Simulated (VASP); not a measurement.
# TePd (P6_3/mmc) in VASP: single point with PBEsol

Aim: the single point of TePd with PBEsol.

Program: VASP 6.6.1. These are calculated values, not measurements. Logs are shortened: lines on timing, memory, paths and dates and some standing lists are left out, and cuts for length are marked.

## Step 1: The cell of the first run

The structure is hexagonal, space group P6_3/mmc (No. 194). Conventional cell: a = 4.158 Å, b = 4.158 Å, c = 5.612 Å, α = 90.00°, β = 90.00°, γ = 120.00°. Within 3.7 Å of Te (site symmetry -6m2) lie 6 Pd at 2.78 Å and 6 Te at 3.69 Å. Within 3.7 Å of Pd (site symmetry -3m) lie 6 Te at 2.78 Å and 2 Pd at 2.81 Å.

## Step 2: Single point, PBEsol

Input file INCAR:

```
PREC = Accurate
ENCUT = 500
EDIFF = 1E-6
ISMEAR = -1
SIGMA = 0.05
LREAL = F
LASPH = T
NELM = 120
ALGO = Normal
ISIF = 2
LWAVE = F
LCHARG = F
GGA = PS
NBANDS = 24
GGA_COMPAT = F
```

Input file KPOINTS:

```
regular mesh
0
Gamma
  10 10 6
```

Input file POSCAR:

```
TePd
1.0
    4.1581402204      0.0000000000      0.0000000000
   -2.0790701102      3.6010550634      0.0000000000
    0.0000000000      0.0000000000      5.6118488705
Te Pd
2 2
Direct
    0.3333333333      0.6666666667      0.2500000000
    0.6666666667      0.3333333333      0.7500000000
    0.0000000000      0.0000000000      0.0000000000
    0.0000000000      0.0000000000      0.5000000000
```

Potentials or basis: VASP PAW PBE potentials, release 64 (Te, Pd).

On the command line:

```sh
$ cat potpaw_PBE.64/Te/POTCAR potpaw_PBE.64/Pd/POTCAR > POTCAR
$ mpirun -np 1 vasp_std > vasp.out
```

OUTCAR:

```text
PREC = Accurate
   ENCUT = 500
   EDIFF = 1E-6
   ISMEAR = -1
   LREAL = F
   LASPH = T
   NELM = 120
   ISIF = 2
   GGA = PS

 ion  position               nearest neighbor table
   1  0.333  0.667  0.250-   3 2.78   4 2.78   3 2.78   4 2.78   3 2.78   4 2.78
   2  0.667  0.333  0.750-   3 2.78   4 2.78   3 2.78   4 2.78   3 2.78   4 2.78
   3  0.000  0.000  0.000-   1 2.78   2 2.78   2 2.78   1 2.78   2 2.78   1 2.78   4 2.81   4 2.81

   4  0.000  0.000  0.500-   1 2.78   2 2.78   2 2.78   1 2.78   2 2.78   1 2.78   3 2.81   3 2.81

  LATTYP: Found a hexagonal cell.
 ALAT       =     4.1581402204
 C/A-ratio  =     1.3496054902

  Lattice vectors:

 A1 = (   4.1581402204,   0.0000000000,   0.0000000000)
 A2 = (  -2.0790701102,   3.6010550634,   0.0000000000)
 A3 = (   0.0000000000,   0.0000000000,   5.6118488705)

Analysis of symmetry for initial positions (statically):
=====================================================================
 Subroutine PRICEL returns:
 Original cell was already a primitive cell.

 Routine SETGRP: Setting up the symmetry group for a
 hexagonal supercell.

 Subroutine GETGRP returns: Found 24 space group operations
 (whereof 12 operations were pure point group operations)
 out of a pool of 24 trial point group operations.

The static configuration has the point symmetry D_3d.
 The point group associated with its full space group is D_6h.

Analysis of symmetry for dynamics (positions and initial velocities):
=====================================================================
 Subroutine PRICEL returns:
 Original cell was already a primitive cell.

 Routine SETGRP: Setting up the symmetry group for a
 hexagonal supercell.

 Subroutine GETGRP returns: Found 24 space group operations
 (whereof 12 operations were pure point group operations)
 out of a pool of 24 trial point group operations.

The dynamic configuration has the point symmetry D_3d.
 The point group associated with its full space group is D_6h.

 Subroutine INISYM returns: Found 24 space group operations
 (whereof 12 operations are pure point group operations),
 and found     1 'primitive' translations

----------------------------------------------------------------------------------------

                                     Primitive cell

  volume of cell :      84.0301

  direct lattice vectors                    reciprocal lattice vectors
     4.158140220  0.000000000  0.000000000     0.240492130  0.138848196  0.000000000
    -2.079070110  3.601055063  0.000000000     0.000000000  0.277696392  0.000000000
     0.000000000  0.000000000  5.611848871     0.000000000  0.000000000  0.178194392

  length of vectors
     4.158140220  4.158140220  5.611848871     0.277696392  0.277696392  0.178194392

  position of ions in fractional coordinates (direct lattice)
     0.333333333  0.666666667  0.250000000
     0.666666667  0.333333333  0.750000000
     0.000000000  0.000000000  0.000000000
     0.000000000  0.000000000  0.500000000

  ion indices of the primitive-cell ions
   primitive index   ion index
                 1           1
                 2           2
                 3           3
                 4           4

----------------------------------------------------------------------------------------

 KPOINTS: regular mesh

Automatic generation of k-mesh.
 Grid dimensions read from file:
 generate k-points for:   10   10    6

 Generating k-lattice:

  Cartesian coordinates                     Fractional coordinates (reciprocal lattice)
     0.024049213  0.013884820  0.000000000     0.100000000  0.000000000  0.000000000
     0.000000000  0.027769639  0.000000000     0.000000000  0.100000000  0.000000000
     0.000000000  0.000000000  0.029699065     0.000000000  0.000000000  0.166666667

  Length of vectors
     0.027769639  0.027769639  0.029699065

  Shift w.r.t. Gamma in fractional coordinates (k-lattice)
     0.000000000  0.000000000  0.000000000

 Subroutine IBZKPT returns following result:
 ===========================================

 Found     56 irreducible k-points:

 Following reciprocal coordinates:
            Coordinates               Weight
  0.000000  0.000000  0.000000      1.000000
  0.100000 -0.000000  0.000000      6.000000
  0.200000 -0.000000  0.000000      6.000000
  0.300000  0.000000  0.000000      6.000000
  0.400000 -0.000000  0.000000      6.000000
  0.500000 -0.000000  0.000000      3.000000
[... 16 lines left out ...]
  0.300000  0.100000  0.166667     24.000000
  0.400000  0.100000  0.166667     24.000000
 [... further k-points ...]
   k-points           NKPTS =     56   k-points in BZ     NKDIM =     56   number of bands    NBANDS=     24
   number of dos      NEDOS =    301   number of ions     NIONS =      4
   total plane-waves  NPLWV =  37800
   dimension x,y,z NGX =    30 NGY =   30 NGZ =   42
   dimension x,y,z NGXF=    60 NGYF=   60 NGZF=   84
   ions per type =               2   2
   NGX,Y,Z   is equivalent  to a cutoff of  11.99, 11.99, 12.44 a.u.
   NGXF,Y,Z  is equivalent  to a cutoff of  23.99, 23.99, 24.88 a.u.
 SYSTEM =  unknown system
   PREC   = accura    normal or accurate (medium, high low for compatibility)
   ISTART =      0    job   : 0-new  1-cont  2-samecut
   ICHARG =      2    charge: 1-file 2-atom 10-const
   ISPIN  =      1    spin polarized calculation?
   LNONCOLLINEAR =      F non collinear calculations
   LSORBIT =      F    spin-orbit coupling
   LASPH  =      T    aspherical Exc in radial PAW
   ENCUT  =  500.0 eV  36.75 Ry    6.06 a.u.   7.58  7.58 10.23*2*pi/ulx,y,z
   NELM   =    120;   NELMIN=  2; NELMDL= -5     # of ELM steps
   EDIFF  = 0.1E-05   stopping-criterion for ELM
   LREAL  =      F    real-space projection
   EDIFFG = 0.1E-04   stopping-criterion for IOM
   NSW    =      0    number of steps for IOM
   IBRION =     -1    ionic relax: 0-MD 1-quasi-New 2-CG
   NFREE  =      0    steps in history (QN), initial steepest desc. (CG)
   ISIF   =      2    stress and relaxation
   ISYM   =      2    0-nonsym 1-usesym 2-fastsym
   POTIM  = 0.5000    time-step for ionic-motion
   TEBEG  =    0.0;   TEEND  =   0.0 temperature during run
   PSTRESS=    0.0 pullay stress
   NELECT =      32.0000    total number of electrons
   NUPDOWN=      -1.0000    fix difference up-down
   EMIN   =  10.00;   EMAX   =-10.00  energy-range for DOS
   EFERMI =   0.00;   METHOD = LEGACY
   ISMEAR =    -1;   SIGMA  =   0.05  broadening in eV -4-tet -1-fermi 0-gaus
   EFERMI_NEDOS =   21; number of points for ismear=-14 and -15
   IALGO  =     38    algorithm
   IMIX   =      4    mixing-type and parameters
     AMIX     =   0.40;   BMIX     =  1.00
     AMIX_MAG =   1.60;   BMIX_MAG =  1.00
  volume/ion in A,a.u.               =      21.01       141.77
  Fermi-wavevector in a.u.,A,eV,Ry     =   1.186624  2.242395 19.158051  1.408077
  Thomas-Fermi vector in A             =   2.322793
   LORBIT       =      0    0 simple, 1 ext, 2 COOP (PROOUT), +10 PAW based schemes
   GGA     = PS    functional components
   LHFCALC =     F    Hartree Fock is set to
   AEXX    =    0.0000 exact exchange contribution
   IVDW    =     0    specifies the selected vdW correction
   LEPSILON=     F    determine dielectric tensor
   LRPA    =     F    only Hartree local field effects (RPA)
 non-spin polarized calculation
  energy-cutoff  :      500.00
  volume of cell :       84.03
 maximum number of plane-waves:      2163
   NGX = 15   NGY = 15   NGZ = 21

 number of electron      31.9999994 magnetization

 Free energy of the ion-electron system (eV)
  ---------------------------------------------------
  ext. energy  EPLUGINS =         0.00000000
  ---------------------------------------------------
  free energy    TOTEN  =       -20.51625191 eV

  energy without entropy =      -20.49693829  energy(sigma->0) =      -20.50659510

 E-fermi :   9.1619     XC(G=0): -11.3199

 val. band max:        9.1420254461   @ k =   0.4000   0.2000   0.0000
 cond. band min:       9.1727471604   @ k =   0.3000   0.0000   0.5000
 fundamental gap:      0.0307217143
 Fermi energy:         9.1619151783

 k-point     1 :       0.0000    0.0000    0.0000
  band No.  band energies     occupation
      1      -4.3818      2.00000
      2      -1.9121      2.00000
      3       2.6041      2.00000
      4       3.6568      2.00000
      5       3.6568      2.00000
      6       4.5992      2.00000
[... 16 lines left out ...]
     23      17.2146      0.00000
     24      17.2146      0.00000

 k-point     2 :       0.1000   -0.0000    0.0000
  band No.  band energies     occupation
      1      -4.2901      2.00000
      2      -1.9495      2.00000
      3       2.7297      2.00000
      4       3.6915      2.00000
      5       3.7510      2.00000
      6       4.5666      2.00000
[... 16 lines left out ...]
     23      16.1336      0.00000
     24      16.5522      0.00000

 k-point     3 :       0.2000   -0.0000    0.0000
  band No.  band energies     occupation
      1      -4.0263      2.00000
      2      -2.0531      2.00000
      3       3.0940      2.00000
      4       3.7778      2.00000
      5       3.9900      2.00000
      6       4.3445      2.00000
[... 16 lines left out ...]
     23      15.5929      0.00000
     24      15.7816      0.00000

 k-point     4 :       0.3000    0.0000    0.0000
  band No.  band energies     occupation
      1      -3.6290      2.00000
      2      -2.2083      2.00000
      3       3.5180      2.00000
      4       3.6435      2.00000
      5       3.8625      2.00000
      6       4.4389      2.00000
[... 16 lines left out ...]
     23      15.8437      0.00000
     24      17.1140      0.00000

 k-point     5 :       0.4000   -0.0000    0.0000
  band No.  band energies     occupation
      1      -3.1753      2.00000
      2      -2.4176      2.00000
      3       2.7796      2.00000
      4       3.8979      2.00000
      5       4.1822      2.00000
      6       4.6758      2.00000
[... 451 lines left out ...]
 k-point    22 :       0.2000    0.1000    0.1667
  band No.  band energies     occupation
      1      -3.6920      2.00000
      2      -2.2815      2.00000
      3       3.2568      2.00000
      4       3.8231      2.00000
      5       4.0498      2.00000
      6       4.6342      2.00000
[... 16 lines left out ...]
     23      16.0854      0.00000
     24      16.8540      0.00000

 k-point    23 :       0.3000    0.1000    0.1667
  band No.  band energies     occupation
      1      -3.2868      2.00000
      2      -2.3812      2.00000
      3       3.1045      2.00000
      4       3.6253      2.00000
      5       3.9711      2.00000
      6       4.6254      2.00000
[... 16 lines left out ...]
     23      16.0920      0.00000
     24      17.7283      0.00000

 k-point    24 :       0.4000    0.1000    0.1667
  band No.  band energies     occupation
      1      -2.9001      2.00000
      2      -2.5490      2.00000
      3       2.6218      2.00000
      4       3.7319      2.00000
      5       4.1513      2.00000
      6       4.5250      2.00000
[... 16 lines left out ...]
     23      17.2849      0.00000
     24      17.9192      0.00000

 [... further k-points ...]
[... 5 lines left out ...]
  --------------------------------------------------------------------------------------
  -------------------------------------------------------------------------------------
  Total       -0.0004842     -0.0004842     -0.0090941      0.0000000      0.0000000      0.0000000
  in kB       -0.0092322     -0.0092322     -0.1733953      0.0000000      0.0000000      0.0000000
  external PRESSURE =      -0.0639532 kB  Pullay stress =       0.0000000 kB

 VOLUME and BASIS-vectors are now :
 -----------------------------------------------------------------------------
  energy-cutoff  :      500.00
  volume of cell :       84.03
      direct lattice vectors                 reciprocal lattice vectors
     4.158140220  0.000000000  0.000000000     0.240492130  0.138848196  0.000000000
    -2.079070110  3.601055063  0.000000000     0.000000000  0.277696392  0.000000000
     0.000000000  0.000000000  5.611848871     0.000000000  0.000000000  0.178194392

 POSITION                                       TOTAL-FORCE (eV/Angst)
 -----------------------------------------------------------------------------------
     -0.00000      2.40070      1.40296        -0.000000      0.000000      0.000000
      2.07907      1.20035      4.20889         0.000000     -0.000000      0.000000
      0.00000      0.00000      0.00000        -0.000000      0.000000      0.000000
      0.00000      0.00000      2.80592        -0.000000      0.000000      0.000000
 -----------------------------------------------------------------------------------
    total drift:                               -0.000000      0.000000      0.000000

  FREE ENERGIE OF THE ION-ELECTRON SYSTEM (eV)
  ---------------------------------------------------
  free  energy   TOTEN  =       -20.5162519057 eV

  energy  without entropy=      -20.4969382925  energy(sigma->0) =      -20.50659510
```

Wall time 2.6 min (1 thread of Intel Xeon (Emerald Rapids), shared host); peak memory 0.24 GiB.

What came out:

```
Free energy            : -20.5163 eV
Pressure               : 0.0 GPa
Band gap on the k mesh : zero (bands 16 and 17 overlap by 1.34 eV)
```

Levels at points of the mesh, in eV from the Fermi level:
| k point | band 13 | band 14 | band 15 | band 16 | band 17 | band 18 | band 19 | band 20 |
| --- | --- | --- | --- | --- | --- | --- | --- | --- |
| (0.00, 0.00, 0.00) | -1.11 | -1.11 | -0.16 | 0.55 | 1.81 | 1.81 | 2.24 | 3.34 |
| (0.50, 0.00, 0.00) | -2.28 | -2.16 | -2.10 | -1.56 | 0.92 | 2.31 | 3.88 | 3.98 |
| (0.00, 0.00, 0.50) | -1.84 | -1.84 | 0.88 | 0.88 | 0.88 | 0.88 | 4.48 | 4.48 |
| (0.50, 0.00, 0.50) | -2.64 | -2.64 | -0.43 | -0.43 | 0.48 | 0.48 | 3.44 | 3.44 |

Caveat: the PAW data sets were made with another functional, which shifts forces and pressure a little; spin-orbit coupling is left out, which moves the levels of the heavy elements.

The gap in the log of VASP goes by the Fermi energy; the results here count the filled bands.